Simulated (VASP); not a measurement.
# RbAlF4 (P4/mmm) in VASP: further runs

Runs on RbAlF4. Level: LDA. Tasks: single point.

All numbers are computed with VASP 6.6.1; they aren't measurements. Logs are shortened: lines on timing, memory, paths and dates and some standing lists are left out, and cuts for length are marked.

### Step 1. The structure

It takes space group P4/mmm (No. 123, tetragonal). The conventional cell has a = 3.659 Å, b = 3.659 Å, c = 6.306 Å, α = 90.00°, β = 90.00°, γ = 90.00°. Rb (site symmetry 4/mmm) has 8 F at 2.94 Å as nearest neighbours. Al (site symmetry 4/mmm) is surrounded by 6 F at 1.75 to 1.83 Å. F (site symmetry mmm) has 2 Al at 1.83 Å as nearest neighbours. F (site symmetry 4mm) is surrounded by 1 Al at 1.75 Å.

### Step 2. Single point, LDA

INCAR reads:

```
ALGO = Normal
EDIFF = 1E-7
ENCUT = 520
GGA = CA
ISIF = 2
ISMEAR = 0
LASPH = True
LCHARG = False
LREAL = False
LWAVE = False
NBANDS = 29
NELM = 60
PREC = Accurate
SIGMA = 0.05
```

KPOINTS reads:

```
k-points
0
Gamma
  6 6 4
```

POSCAR reads:

```
RbAlF4
1.0
    3.6586000000      0.0000000000      0.0000000000
    0.0000000000      3.6586000000      0.0000000000
    0.0000000000      0.0000000000      6.3061000000
Rb Al F
1 1 4
Direct
    0.5000000000      0.5000000000      0.5000000000
    0.0000000000      0.0000000000      0.0000000000
    0.5000000000      0.0000000000      0.0000000000
    0.0000000000      0.5000000000      0.0000000000
    0.0000000000      0.0000000000      0.2770000000
    0.0000000000      0.0000000000      0.7230000000
```

Potentials or basis: VASP PAW LDA potentials, release 64 (Rb_sv, Al, F).

Launch:

```
> cat potpaw_LDA.64/Rb_sv/POTCAR potpaw_LDA.64/Al/POTCAR potpaw_LDA.64/F/POTCAR > POTCAR
> mpirun -np 1 vasp_std > vasp.out
```

OUTCAR:

```text
EDIFF = 1E-7
   ENCUT = 520
   GGA = CA
   ISIF = 2
   ISMEAR = 0
   LASPH = True
   LREAL = False
   NELM = 60
   PREC = Accurate

 ion  position               nearest neighbor table
   1  0.500  0.500  0.500-   5 2.94   6 2.94   5 2.94   6 2.94   5 2.94   6 2.94   5 2.94   6 2.94
                             4 3.65   3 3.65   4 3.65   3 3.65   4 3.65   4 3.65   3 3.65   3 3.65
   2  0.000  0.000  0.000-   5 1.75   6 1.75   3 1.83   4 1.83   4 1.83   3 1.83   1 4.08   1 4.08
                             1 4.08   1 4.08   1 4.08   1 4.08   1 4.08   1 4.08
   3  0.500  0.000  0.000-   2 1.83   2 1.83   1 3.65   1 3.65   1 3.65   1 3.65
   4  0.000  0.500  0.000-   2 1.83   2 1.83   1 3.65   1 3.65   1 3.65   1 3.65
   5  0.000  0.000  0.277-   2 1.75   1 2.94   1 2.94   1 2.94   1 2.94
   6  0.000  0.000  0.723-   2 1.75   1 2.94   1 2.94   1 2.94   1 2.94

  LATTYP: Found a simple tetragonal cell.
 ALAT       =     3.6586000000
 C/A-ratio  =     1.7236374570

  Lattice vectors:

 A1 = (   3.6586000000,   0.0000000000,   0.0000000000)
 A2 = (   0.0000000000,   3.6586000000,   0.0000000000)
 A3 = (   0.0000000000,   0.0000000000,   6.3061000000)

Analysis of symmetry for initial positions (statically):
=====================================================================
 Subroutine PRICEL returns:
 Original cell was already a primitive cell.

 Routine SETGRP: Setting up the symmetry group for a
 simple tetragonal supercell.

 Subroutine GETGRP returns: Found 16 space group operations
 (whereof 16 operations were pure point group operations)
 out of a pool of 16 trial point group operations.

The static configuration has the point symmetry D_4h.

Analysis of symmetry for dynamics (positions and initial velocities):
=====================================================================
 Subroutine PRICEL returns:
 Original cell was already a primitive cell.

 Routine SETGRP: Setting up the symmetry group for a
 simple tetragonal supercell.

 Subroutine GETGRP returns: Found 16 space group operations
 (whereof 16 operations were pure point group operations)
 out of a pool of 16 trial point group operations.

The dynamic configuration has the point symmetry D_4h.

 Subroutine INISYM returns: Found 16 space group operations
 (whereof 16 operations are pure point group operations),
 and found     1 'primitive' translations

----------------------------------------------------------------------------------------

                                     Primitive cell

  volume of cell :      84.4094
[... 97 lines left out ...]
   EDIFF  = 0.1E-06   stopping-criterion for ELM
   LREAL  =      F    real-space projection
   EDIFFG = 0.1E-05   stopping-criterion for IOM
   NSW    =      0    number of steps for IOM
   IBRION =     -1    ionic relax: 0-MD 1-quasi-New 2-CG
   NFREE  =      0    steps in history (QN), initial steepest desc. (CG)
   ISIF   =      2    stress and relaxation
   ISYM   =      2    0-nonsym 1-usesym 2-fastsym
   POTIM  = 0.5000    time-step for ionic-motion
   TEBEG  =    0.0;   TEEND  =   0.0 temperature during run
   PSTRESS=    0.0 pullay stress
   NELECT =      40.0000    total number of electrons
   NUPDOWN=      -1.0000    fix difference up-down
   EMIN   =  10.00;   EMAX   =-10.00  energy-range for DOS
   EFERMI =   0.00;   METHOD = LEGACY
   ISMEAR =     0;   SIGMA  =   0.05  broadening in eV -4-tet -1-fermi 0-gaus
   EFERMI_NEDOS =   21; number of points for ismear=-14 and -15
   IALGO  =     38    algorithm
   IMIX   =      4    mixing-type and parameters
     AMIX     =   0.40;   BMIX     =  1.00
     AMIX_MAG =   1.60;   BMIX_MAG =  1.00
  volume/ion in A,a.u.               =      14.07        94.94
  Fermi-wavevector in a.u.,A,eV,Ry     =   1.276335  2.411923 22.164304  1.629030
  Thomas-Fermi vector in A             =   2.408997
   LORBIT       =      0    0 simple, 1 ext, 2 COOP (PROOUT), +10 PAW based schemes
   GGA     = CA    functional components
   LHFCALC =     F    Hartree Fock is set to
   AEXX    =    0.0000 exact exchange contribution
   IVDW    =     0    specifies the selected vdW correction
   LEPSILON=     F    determine dielectric tensor
   LRPA    =     F    only Hartree local field effects (RPA)
 non-spin polarized calculation
 Gauss-broadening in eV      SIGMA  =   0.05
  energy-cutoff  :      520.00
  volume of cell :       84.41
 maximum number of plane-waves:      2308
 NGX is ok and might be reduce to    28
   NGX = 13   NGY = 13   NGZ = 23

 number of electron      39.9999985 magnetization

 Free energy of the ion-electron system (eV)
  ---------------------------------------------------
  ext. energy  EPLUGINS =         0.00000000
  ---------------------------------------------------
  free energy    TOTEN  =       -35.15472350 eV

  energy without entropy =      -35.15472350  energy(sigma->0) =      -35.15472350

 E-fermi :  -1.4358     XC(G=0):  -9.9003

 val. band max:       -1.6939723421   @ k =   0.5000   0.0000   0.0000
 cond. band min:       5.0855293509   @ k =   0.0000   0.0000   0.0000
 fundamental gap:      6.7795016930
 Fermi energy:        -1.4358167757

 k-point     1 :       0.0000    0.0000    0.0000
  band No.  band energies     occupation
      1     -24.2526      2.00000
      2     -22.9468      2.00000
      3     -21.7249      2.00000
      4     -21.1203      2.00000
      5     -20.9685      2.00000
      6      -8.3637      2.00000
[... 757 lines left out ...]
     28      11.3516      0.00000
     29      15.0105      0.00000

 [... further k-points ...]
[... 5 lines left out ...]
  --------------------------------------------------------------------------------------
  -------------------------------------------------------------------------------------
  Total       -1.7530698     -1.7530698     -0.6256750      0.0000000      0.0000000      0.0000000
  in kB      -33.2750768    -33.2750768    -11.8759591      0.0000000      0.0000000      0.0000000
  external PRESSURE =     -26.1420375 kB  Pullay stress =       0.0000000 kB

 VOLUME and BASIS-vectors are now :
 -----------------------------------------------------------------------------
  energy-cutoff  :      520.00
  volume of cell :       84.41
      direct lattice vectors                 reciprocal lattice vectors
     3.658600000  0.000000000  0.000000000     0.273328596  0.000000000  0.000000000
     0.000000000  3.658600000  0.000000000     0.000000000  0.273328596  0.000000000
     0.000000000  0.000000000  6.306100000     0.000000000  0.000000000  0.158576616

 POSITION                                       TOTAL-FORCE (eV/Angst)
 -----------------------------------------------------------------------------------
      1.82930      1.82930      3.15305        -0.000000      0.000000      0.000000
      0.00000      0.00000      0.00000        -0.000000      0.000000      0.000000
      1.82930      0.00000      0.00000        -0.000000      0.000000      0.000000
      0.00000      1.82930      0.00000        -0.000000      0.000000      0.000000
      0.00000      0.00000      1.74679         0.000000     -0.000000      0.428558
      0.00000      0.00000      4.55931         0.000000      0.000000     -0.428558
 -----------------------------------------------------------------------------------
    total drift:                                0.000000      0.000000     -0.000000

  FREE ENERGIE OF THE ION-ELECTRON SYSTEM (eV)
  ---------------------------------------------------
  free  energy   TOTEN  =       -35.1547234992 eV

  energy  without entropy=      -35.1547234992  energy(sigma->0) =      -35.15472350
```

OSZICAR:

```text
N       E                     dE             d eps       ncg     rms          rms(c)
DAV:   1     0.236077696135E+03    0.23608E+03   -0.21749E+04  1756   0.129E+03
DAV:   2    -0.245487453434E+02   -0.26063E+03   -0.25415E+03  2085   0.308E+02
DAV:   3    -0.375561694437E+02   -0.13007E+02   -0.12954E+02  2388   0.671E+01
DAV:   4    -0.379542289132E+02   -0.39806E+00   -0.39754E+00  2546   0.736E+00
DAV:   5    -0.379592681873E+02   -0.50393E-02   -0.50392E-02  2139   0.727E-01    0.101E+01
DAV:   6    -0.352694552411E+02    0.26898E+01   -0.92293E+00  1980   0.218E+01    0.426E+00
DAV:   7    -0.352111133907E+02    0.58342E-01   -0.51874E-01  2158   0.399E+00    0.220E+00
DAV:   8    -0.351627040284E+02    0.48409E-01   -0.69886E-02  2175   0.201E+00    0.636E-01
DAV:   9    -0.351544959713E+02    0.82081E-02   -0.12788E-02  2309   0.877E-01    0.184E-01
DAV:  10    -0.351546846847E+02   -0.18871E-03   -0.19103E-03  2236   0.259E-01    0.951E-02
DAV:  11    -0.351547300295E+02   -0.45345E-04   -0.26604E-04  2240   0.152E-01    0.217E-02
DAV:  12    -0.351547234737E+02    0.65558E-05   -0.44337E-05  2117   0.549E-02    0.631E-03
DAV:  13    -0.351547238034E+02   -0.32972E-06   -0.91409E-06  2224   0.198E-02    0.471E-03
DAV:  14    -0.351547234916E+02    0.31178E-06   -0.22308E-06  2267   0.130E-02    0.124E-03
DAV:  15    -0.351547234992E+02   -0.76102E-08   -0.14794E-07  1510   0.263E-03
   1 F= -.35154723E+02 E0= -.35154723E+02  d E =-.173790E-14
```

stdout:

```text
POSCAR found type information on POSCAR RbAlF
 POSCAR found :  3 types and       6 ions
 scaLAPACK will be used
 LDA part: xc-table for (Slater(with rela. corr.)+CA(PZ))
 , standard interpolation
 POSCAR, INCAR and KPOINTS ok, starting setup
 FFT: planning ... GRIDC
 FFT: planning ... GRID_SOFT
 FFT: planning ... GRID
 WAVECAR not read
 entering main loop
```

It took 70 s on 1 thread of Intel Xeon Platinum 8375C at 2.90GHz (Ice Lake), shared host; peak memory 0.2 GiB.

What came out:

```yaml
Free_energy: -35.1547 eV
Pressure: -2.6 GPa
Largest_force: 0.429 eV/Å
Band_gap_on_the_k_mesh: 6.78 eV, indirect (least direct gap 7.26 eV)
```

Forces on the atoms (eV/Å):
```
Rb   0.000  0.000  0.000
Al   0.000  0.000  0.000
F    0.000  0.000  0.000
F    0.000  0.000  0.000
F    0.000  0.000  0.429
F    0.000  0.000 -0.429
```

Levels at points of the mesh, in eV from the valence-band top:
| k point | band 18 | band 19 | band 20 | band 21 | band 22 | band 23 |
| --- | --- | --- | --- | --- | --- | --- |
| (0.00, 0.00, 0.00) | -0.70 | -0.48 | -0.48 | 6.78 | 8.74 | 9.52 |
| (0.50, 0.00, 0.00) | -0.87 | -0.65 | 0.00 | 9.30 | 9.91 | 10.05 |
| (0.50, 0.50, 0.00) | -0.30 | -0.11 | -0.11 | 10.25 | 10.66 | 11.37 |
| (0.00, 0.00, 0.50) | -0.87 | -0.53 | -0.53 | 8.18 | 8.51 | 8.83 |
| (0.50, 0.00, 0.50) | -0.77 | -0.47 | -0.21 | 9.33 | 9.43 | 10.68 |
| (0.50, 0.50, 0.50) | -0.30 | 0.00 | 0.00 | 10.15 | 10.23 | 11.02 |

A k mesh can miss the band edges. As with any semilocal functional, this LDA gap is likely too small.

### Step 3. Single point, LDA

INCAR reads:

```
SYSTEM = RbAlF4
PREC = Accurate ; ENCUT = 520
EDIFF = 1E-6 ; ISMEAR = 0
SIGMA = 0.05 ; LREAL = .False.
LASPH = .True. ; NELM = 60
ALGO = Normal ; ISIF = 2
LWAVE = .False. ; LCHARG = .False.
GGA = CA ; NBANDS = 29
```

KPOINTS reads:

```
Automatic mesh
0
Gamma
  6 6 4
  0 0 0
```

POSCAR is that of step 2.

Potentials or basis: VASP PAW LDA potentials, release 64 (Rb_sv, Al, F).

Launch:

```
> cat potpaw_LDA.64/Rb_sv/POTCAR potpaw_LDA.64/Al/POTCAR potpaw_LDA.64/F/POTCAR > POTCAR
> mpirun -np 1 vasp_std > vasp.out
```

Wall time 64 s (1 thread of Intel Xeon Platinum 8375C at 2.90GHz (Ice Lake), shared host); peak memory 0.2 GiB.

It converged, with:

```
Free energy            : -35.1547 eV
Pressure               : -2.6 GPa
Largest force          : 0.429 eV/Å
Band gap on the k mesh : 6.78 eV, indirect (least direct gap 7.26 eV)
```

Forces in eV/Å, atoms in the order of the input:
```
Rb   0.000  0.000  0.000
Al   0.000  0.000  0.000
F    0.000  0.000  0.000
F    0.000  0.000  0.000
F    0.000  0.000  0.429
F    0.000  0.000 -0.429
```

Stress tensor (GPa, compression positive):
```
-3.33  0.00  0.00
 0.00 -3.33  0.00
 0.00  0.00 -1.18
```

Levels at points of the mesh, in eV from the valence-band top:
```csv
k point,band 18,band 19,band 20,band 21,band 22,band 23
"(0.00, 0.00, 0.00)",-0.70,-0.48,-0.48,6.78,8.74,9.52
"(0.50, 0.00, 0.00)",-0.87,-0.65,0.00,9.30,9.91,10.05
"(0.50, 0.50, 0.00)",-0.30,-0.11,-0.11,10.25,10.66,11.37
"(0.00, 0.00, 0.50)",-0.87,-0.52,-0.52,8.18,8.51,8.83
"(0.50, 0.00, 0.50)",-0.77,-0.47,-0.21,9.33,9.43,10.68
"(0.50, 0.50, 0.50)",-0.30,0.00,0.00,10.15,10.23,11.02
```
